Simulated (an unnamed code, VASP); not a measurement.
**SnS2 (Berndtite-2T) in two plane-wave programs**

Wanted: the spread between two codes on one cell, functional and k mesh. The structure shown comes from an earlier run, which isn't shown and may have moved the atoms alone.

Program: the unnamed code. Level of theory: plane waves, with VASP 6.6.1 beside it; PBEsol. Results are calculated unless marked as measured.

### Step 1. Set-up

It takes space group P-3m1 (No. 164, trigonal). Conventional cell: a = 3.656 Å, b = 3.656 Å, c = 6.046 Å, α = 90.00°, β = 90.00°, γ = 120.00°. Nearest to Sn lie 6 S at 2.57 Å. S has 3 Sn at 2.57 Å nearest. Farther neighbours and most contacts between anions are not listed.

### Step 2. The unnamed code: elastic constants, PBEsol

The unnamed code runs on its default PAW (the set named soft_2) files.

Elastic constants are differences of stresses under small strains, so they test the stress and the mesh.

The input, input.yaml:

```yaml
crystal:
  lattice:
    - [3.6556482685, 0.0, 0.0]
    - [-1.8278241342, 3.1658842678, 0.0]
    - [0.0, 0.0, 6.0455776641]
  atoms:
    - { symbol: Sn, position: [0.0, 0.0, 0.0] }
    - { symbol: S, position: [0.3333333333, 0.6666666667, 0.243982713] }
    - { symbol: S, position: [0.6666666667, 0.3333333333, 0.756017287] }
kpoints:
  mp_grid: { grid: [9, 9, 4] }
hamiltonian:
  xc: pbesol
scf:
  occupations: { method: gaussian, width: 0.02 }
output:
  forces: true
  stress: true
  eigenvalues: true
basis:
  ecutwfc: 290.0
elastic:
  mode: relaxed_ion
  stencil: two_point
```

Started as:

```sh
dft run input.yaml --threads 4 --pin off --max-ram 8192MiB --backend cpu --events-out ev --progress --plain --runs-dir out
```

Numbers of over 12 decimals in the logs are rounded to 6 here.

Output:

```text
Warning: basis.ecutwfc = 290 eV is below the records' recommended 420 eV, and the density's cutoff is lower with it unless basis.ecutrho_ratio is high enough to keep the records' density cutoff: compare with a run at a higher cutoff
Engine: dft, aarch64-unknown-linux-gnu
Pseudopotentials: kind: paw
Pseudopotential: Sn, paw, valence charge 14, recommended cutoff 420 eV (normal), Sn.paw
Pseudopotential: S, paw, valence charge 6, recommended cutoff 420 eV (normal), S.paw
Functional definition: PBEsol
  exchange = pbesol_x
  correlation = pbesol_c
Crystal: 3 atoms, lattice volume = 69.968 Å³
Basis set: ecut = 290 eV, 785 PW (Γ), exchange–correlation on 48×48×72 points (8 copies of the dense FFT grid, shifted against one another)
Bands: 17, of which v1, the nominal top of the filled ones, is band 13 counted from 1 (12 counted from 0)
Symmetry: 12 space group operations
Space group: P-3m1 (ITA 164), of the structure as read, at distance tolerance 4.1e-5 Å
k-points: 43 of 324
Non-local potential: Sn, projectors of the file, l = 0: 2, l = 1: 2, l = 2: 2, l = 3: 2
Non-local potential: S, projectors of the file, l = 0: 2, l = 1: 2, l = 2: 2
PAW form: soft (Blöchl's): semilocal exchange-correlation on the pseudo side does not see the compensation charge
PAW frozen core: Sn, regenerated for the run's functional, and the local potential with it (the file was generated under x = pbe(κ = 0.804, μ = 0.219515), c = pbe(β = 0.066725))
PAW frozen core: S, regenerated for the run's functional, and the local potential with it (the file was generated under x = pbe(κ = 0.804, μ = 0.219515), c = pbe(β = 0.066725))
PAW one-centre angular grid: Sn, 590 points (default); XC on 64 Gauss nodes
PAW one-centre angular grid: S, 110 points (default); XC on 64 Gauss nodes
Initial density: superposition of atomic densities (neutral atoms: chi_scale 0, normalization atom), corrected by the library's trained network
Initial wavefunctions: pseudopotential atomic-orbital guess
Functional: x = pbesol(κ = 0.804, μ = 0.123457), c = pbesol(β = 0.046)
SCF iter   1: F=—  HF=-7720.722548 eV  |F-HF|=—  |Δ(HF+E_count)|=         —  Δρ=5.35e-3  dr2=2.55e-2  ethr=1.77e-3  ⟨swp⟩=6.3  Hψ=4293  notcnv=0
preconditioner: auto → Resta (q_TF=auto, 2.313 Å⁻¹)  ε∞=3.0  [insulator: Δε(μ)=1.396 eV  Ē_g=15.953 eV  σ=0.020 eV  W_gap=1.00  n_scr=22 (ndim 8)  ℏωp=22.6 eV  f_vac=0.032  D(μ)=0.00/eV (n_scr^D=0)  ε∞_Penn≈3.0]
SCF iter   2: F=—  HF=-7720.713393 eV  |F-HF|=—  |Δ(HF+E_count)|=   9.16e-3  Δρ=1.96e-3  dr2=2.65e-3  ethr=9.82e-5  ⟨swp⟩=3.0  Hψ=1546  notcnv=0
SCF iter   3: F=—  HF=-7720.712716 eV  |F-HF|=—  |Δ(HF+E_count)|=   6.78e-4  Δρ=4.46e-4  dr2=1.28e-4  ethr=1.02e-5  ⟨swp⟩=2.0  Hψ=1462  notcnv=0
SCF iter   4: F=—  HF=-7720.712749 eV  |F-HF|=—  |Δ(HF+E_count)|=   3.34e-5  Δρ=1.85e-4  dr2=2.42e-5  ethr=4.92e-7  ⟨swp⟩=2.2  Hψ=1302  notcnv=0
SCF iter   5: F=—  HF=-7720.712788 eV  |F-HF|=—  |Δ(HF+E_count)|=   3.91e-5  Δρ=3.03e-5  dr2=7.11e-7  ethr=9.31e-8  ⟨swp⟩=2.0  Hψ=965  notcnv=0
SCF iter   6: F=—  HF=-7720.712788 eV  |F-HF|=—  |Δ(HF+E_count)|=   6.99e-8  Δρ=6.12e-6  dr2=3.17e-8  ethr=2.73e-9  ⟨swp⟩=2.0  Hψ=1290  notcnv=0
SCF iter   7: F=—  HF=-7720.712789 eV  |F-HF|=—  |Δ(HF+E_count)|=   8.77e-8  Δρ=1.45e-6  dr2=1.73e-9  ethr=1.22e-10  ⟨swp⟩=2.0  Hψ=1290  notcnv=0
SCF iter   8: F=—  HF=-7720.712789 eV  |F-HF|=—  |Δ(HF+E_count)|=   4.51e-9  Δρ=5.41e-7  dr2=2.63e-10  ethr=6.67e-12  ⟨swp⟩=2.0  Hψ=1290  notcnv=0
SCF iter   9: F=—  HF=-7720.712789 eV  |F-HF|=—  |Δ(HF+E_count)|=  7.46e-11  Δρ=7.80e-8  dr2=5.71e-12  ethr=1.01e-12  ⟨swp⟩=2.0  Hψ=1290  notcnv=0
SCF iter  10: F=—  HF=-7720.712789 eV  |F-HF|=—  |Δ(HF+E_count)|=  7.28e-12  Δρ=1.35e-8  dr2=2.00e-13  ethr=2.19e-14 (applied; sched 1.00e-12)  ⟨swp⟩=2.7  Hψ=1225  notcnv=0
SCF iter  11: F=-7720.712789 eV  HF=-7720.712789 eV  |F-HF|=9.09e-13  |Δ(HF+E_count)|=  9.09e-13  Δρ=1.99e-9  dr2=3.30e-15  ethr=1.00e-12  ⟨swp⟩=4.1  Hψ=2250  notcnv=0
SCF 1 converged in 11 iterations: F = -7720.712789 eV  dr2 = 3.30e-15
  greatest PAW one-centre occupation: 0.995 electrons in one spin orbital (limit 2), on the Sn atom at site 0 (counted from 0), in its partial waves of l = 2
relax step   1: F+E_penalty+E_count = -7720.71278851 eV  Δ(F+E_penalty+E_count) = +0.000e0 eV  max|allowed force component| = 4.593e-3 eV/Å  Δτ_max = 0.0000 Å  (11 SCF iters, accepted)
[...]
relax step   2: F+E_penalty+E_count = -7720.71271366 eV  Δ(F+E_penalty+E_count) = -3.232e-5 eV  max|allowed force component| = 1.632e-4 eV/Å  Δτ_max = 0.0026 Å  (8 SCF iters, accepted)
[...]
relax step   3: F+E_penalty+E_count = -7720.71271366 eV  Δ(F+E_penalty+E_count) = -2.624e-9 eV  max|allowed force component| = 3.330e-7 eV/Å  Δτ_max = 0.0000 Å  (7 SCF iters, accepted)
iter 1 solved again at ethr=3.32e-12 eV; its pass at ethr=3.10e-3 eV (dr2=8.62e-10 eV) is discarded
SCF iter   1: F=—  HF=-7720.712692 eV  |F-HF|=—  |Δ(HF+E_count)|=         —  Δρ=1.61e-6  dr2=1.01e-9  ethr=3.32e-12  ⟨swp⟩=2.1  Hψ=9366  notcnv=0
SCF iter   2: F=—  HF=-7720.712714 eV  |F-HF|=—  |Δ(HF+E_count)|=   2.13e-5  Δρ=8.28e-7  dr2=4.96e-10  ethr=3.32e-12  ⟨swp⟩=3.0  Hψ=3535  notcnv=0
SCF iter   3: F=—  HF=-7720.712714 eV  |F-HF|=—  |Δ(HF+E_count)|=  7.28e-11  Δρ=5.31e-7  dr2=1.42e-10  ethr=1.91e-12  ⟨swp⟩=1.0  Hψ=1617  notcnv=0
SCF iter   4: F=—  HF=-7720.712714 eV  |F-HF|=—  |Δ(HF+E_count)|=  1.73e-11  Δρ=3.45e-7  dr2=4.81e-11  ethr=5.46e-13 (applied; sched 1.00e-12)  ⟨swp⟩=1.0  Hψ=1615  notcnv=0
SCF iter   5: F=—  HF=-7720.712714 eV  |F-HF|=—  |Δ(HF+E_count)|=  2.73e-12  Δρ=2.54e-7  dr2=2.47e-11  ethr=1.85e-13 (applied; sched 1.00e-12)  ⟨swp⟩=1.0  Hψ=1615  notcnv=0
SCF iter   6: F=—  HF=-7720.712714 eV  |F-HF|=—  |Δ(HF+E_count)|=  3.64e-12  Δρ=1.79e-7  dr2=1.25e-11  ethr=9.49e-14 (applied; sched 1.00e-12)  ⟨swp⟩=1.0  Hψ=1615  notcnv=0
SCF iter   7: F=—  HF=-7720.712714 eV  |F-HF|=—  |Δ(HF+E_count)|=  9.09e-13  Δρ=1.08e-7  dr2=4.50e-12  ethr=4.80e-14 (applied; sched 1.00e-12)  ⟨swp⟩=1.0  Hψ=1615  notcnv=0
SCF iter   8: F=—  HF=-7720.712714 eV  |F-HF|=—  |Δ(HF+E_count)|=  9.09e-13  Δρ=6.46e-8  dr2=1.63e-12  ethr=1.73e-14 (applied; sched 1.00e-12)  ⟨swp⟩=1.0  Hψ=1615  notcnv=0
SCF iter   9: F=—  HF=-7720.712714 eV  |F-HF|=—  |Δ(HF+E_count)|=  3.64e-12  Δρ=3.88e-8  dr2=5.79e-13  ethr=6.26e-15 (applied; sched 1.00e-12)  ⟨swp⟩=1.0  Hψ=1615  notcnv=0
SCF iter  10: F=-7720.712714 eV  HF=-7720.712714 eV  |F-HF|=2.73e-12  |Δ(HF+E_count)|=  9.09e-13  Δρ=4.37e-10  dr2=1.33e-16  ethr=1.00e-12  ⟨swp⟩=3.0  Hψ=5840  notcnv=0
SCF 29 converged in 10 iterations: F = -7720.712714 eV  dr2 = 1.33e-16
SCF converged after 10 iterations
Free energy (F): -7720.712790 eV
Harris-Foulkes:  -7720.712790 eV  (|F-HF|=0.00e0)
Internal energy: -7720.712790 eV  (E = F + TS)
E sigma→0 (E₀):  -7720.712790 eV
Fermi energy:    6.681996 eV
--- Per-component energies (eV) ---
  E_band       = -130.626676
  E_kinetic    = 400.997175
  E_local      = -1670.361649  (includes V_loc(G=0)·N_el)
  E_nonlocal   = 28.708776
  E_hartree    = 876.795698
  E_xc         = -569.409161
  E_vxc        = -269.418735  (∫ρ·V_xc dr)
  E_paw        = -5239.381063  (= ΣΔE_a)
  E_vpaw       = -374.143646  (= ΣTr[D̂ρ^β])
  E_aug_tail   = 0.000005  (compensation charges beyond the density's cutoff)
  E_ewald      = -1548.471310
  E_core_change = 0.408738  (= ΣΔE_core)
  E_smearing   = -0.000000  (= −TS)
  E_closure    = 0.000000  (closes the sum)
  Σ components = -7720.712790   (vs F -7720.712790, Δ=0.00e0)
--- Forces (eV/Å), atoms counted from 1 ---
  atom   1  Sn     0.00000000    -0.00000000     0.00000000
  atom   2  S     -0.00000000     0.00000000    -0.00000150
  atom   3  S      0.00000000    -0.00000000     0.00000150
  max |Σ_I F_I| component: 3.70e-17 eV/Å
--- Stress (GPa, compression-positive) ---
        0.034126       0.000000      -0.000000
        0.000000       0.034126       0.000000
       -0.000000       0.000000       0.038294
  P = ⅓ Tr σ = 0.0355 GPa (0.355 kbar)
--- Band table (eV; the first three rows and the last of 43) ---
  k-point 0: bands = [... 9 lower, 5.4218, 5.7223, 5.7223, 5.9323, 7.8725, 9.5908, 11.3748, 11.3748]
  k-point 1: bands = [... 9 lower, 5.3866, 5.3866, 5.7771, 5.7771, 8.5187, 9.6234, 11.2765, 11.2765]
  k-point 2: bands = [... 9 lower, 5.3589, 5.3589, 5.8237, 5.8237, 8.9604, 9.6432, 11.1797, 11.1797]
  k-point 42: bands = [... 9 lower, 2.0331, 2.5129, 5.6237, 5.6237, 8.9528, 11.3518, 11.3518, 13.0891]
--- Elastic constants: 3 strain directions × 2 members + reference (group order 12) ---
  dense FFT box of the reference and of every strained cell: 24×24×36
  strains applied: 11, 33, 23; error gains: componentwise 1.00 (the most a stress slope's error grows in a printed constant), spectral 1.41 (1 for all six strains in a standard setting)
  reference relaxed by the batch: 3 steps; max|allowed force component| 4.59e-3 eV/Å at the deck's positions, 1.51e-6 at the last accepted step, 1.50e-6 by the solve of record
  largest displacement 4.2e-4 Å; the constants are those of the deck's cell at these positions:
  atoms:
    - { symbol: Sn, position: [0, 0, 0.0] }
    - { symbol: S, position: [0.333333, 0.666667, 0.243912] }
    - { symbol: S, position: [0.666667, 0.333333, 0.756088] }
  C = ∂σ_k/∂η_j (tension-positive GPa; Voigt order 11 22 33 23 13 12):
       120.542     30.624      6.255     -0.124     -0.000      0.000
        30.624    120.542      6.255      0.124      0.000      0.000
         6.612      6.612     13.070      0.000     -0.000      0.000
        -0.227      0.227      0.000      5.646     -0.000      0.000
        -0.000      0.000     -0.000      0.000      5.646     -0.227
         0.000     -0.000     -0.000      0.000     -0.124     44.959
  reference stress σ⁰ (GPa):     -0.034     -0.034     -0.038     -0.000      0.000     -0.000
  C* (energy form; C + prestress term) asymmetry max|C*_kj − C*_jk| = 3.529e-1 GPa — a small one proves nothing (zero by symmetry where the batch's group is 432, −43m or m−3m); a large one is finite-difference/SCF noise where every solve meets its electron count
  moduli (Voigt/Reuss/Hill, GPa): K = 37.90/12.49/25.20   G = 25.29/9.64/17.46   E = 42.56   ν = 0.218
  mechanically stable: yes (min eigenvalue of sym C = 5.64 GPa)
  strain η (Voigt 11):  stress-route row diagonal C_11 = 120.54 GPa, energy-path curvature d²(F+E_count+ΔE)/dδ²/Ω₀ = 123.36 GPa
         δ    σ_11 (GPa)             F (eV)   n_scf  n_hpsi   n_pw
    -2.000e-3      -0.2780       -7720.7128373      10   31721    801   relax 4 steps, max|allowed force component| 8.58e-6 eV/Å
     2.000e-3       0.2042       -7720.7130240      10   31756    801   relax 3 steps, max|allowed force component| 9.98e-8 eV/Å
  strain η (Voigt 33):  stress-route row diagonal C_33 = 13.07 GPa, energy-path curvature d²(F+E_count+ΔE)/dδ²/Ω₀ = 21.96 GPa
         δ    σ_33 (GPa)             F (eV)   n_scf  n_hpsi   n_pw
    -2.000e-3      -0.0657       -7720.7123141      10   14381    801   relax 3 steps, max|allowed force component| 1.61e-7 eV/Å
     2.000e-3      -0.0134       -7720.7126588      10   14301    801   relax 3 steps, max|allowed force component| 1.43e-7 eV/Å
  strain η (Voigt 23):  stress-route row diagonal C_44 = 5.65 GPa, energy-path curvature d²(F+E_count+ΔE)/dδ²/Ω₀ = 7.41 GPa
         δ    σ_23 (GPa)             F (eV)   n_scf  n_hpsi   n_pw
    -2.000e-3      -0.0115       -7720.7127287      10   30572    801   relax 3 steps, max|allowed force component| 2.90e-5 eV/Å
     2.000e-3       0.0111       -7720.7127137      10   31762    801   relax 3 steps, max|allowed force component| 3.33e-7 eV/Å
```

Elapsed: 21 s, on 4 threads of Arm Neoverse V2, shared host; peak memory 0.39 GiB.

In the SCF lines HF is the Harris–Foulkes energy and dr2 the Hartree energy of the density residual, in eV; the loop may stop once dr2 is under the threshold and the program's other checks hold. Hψ counts applications of the Hamiltonian.

[end of part 1 of 2]

[Lines on the potential files, build, host, timing and source positions are cut from VASP's logs without a mark.]

[Logs are printed without paths, hosts, clocks, repeated set-up lines and the standing remarks that a program may print on its own settings, such as how far it seeks lower states.]

[Hosts, paths, dates, database ids (printed as entryN), source tags and the programs' standing remarks are cut or masked in the printed files.]

[VASP runs that did not converge can be left out without a line of their own.]
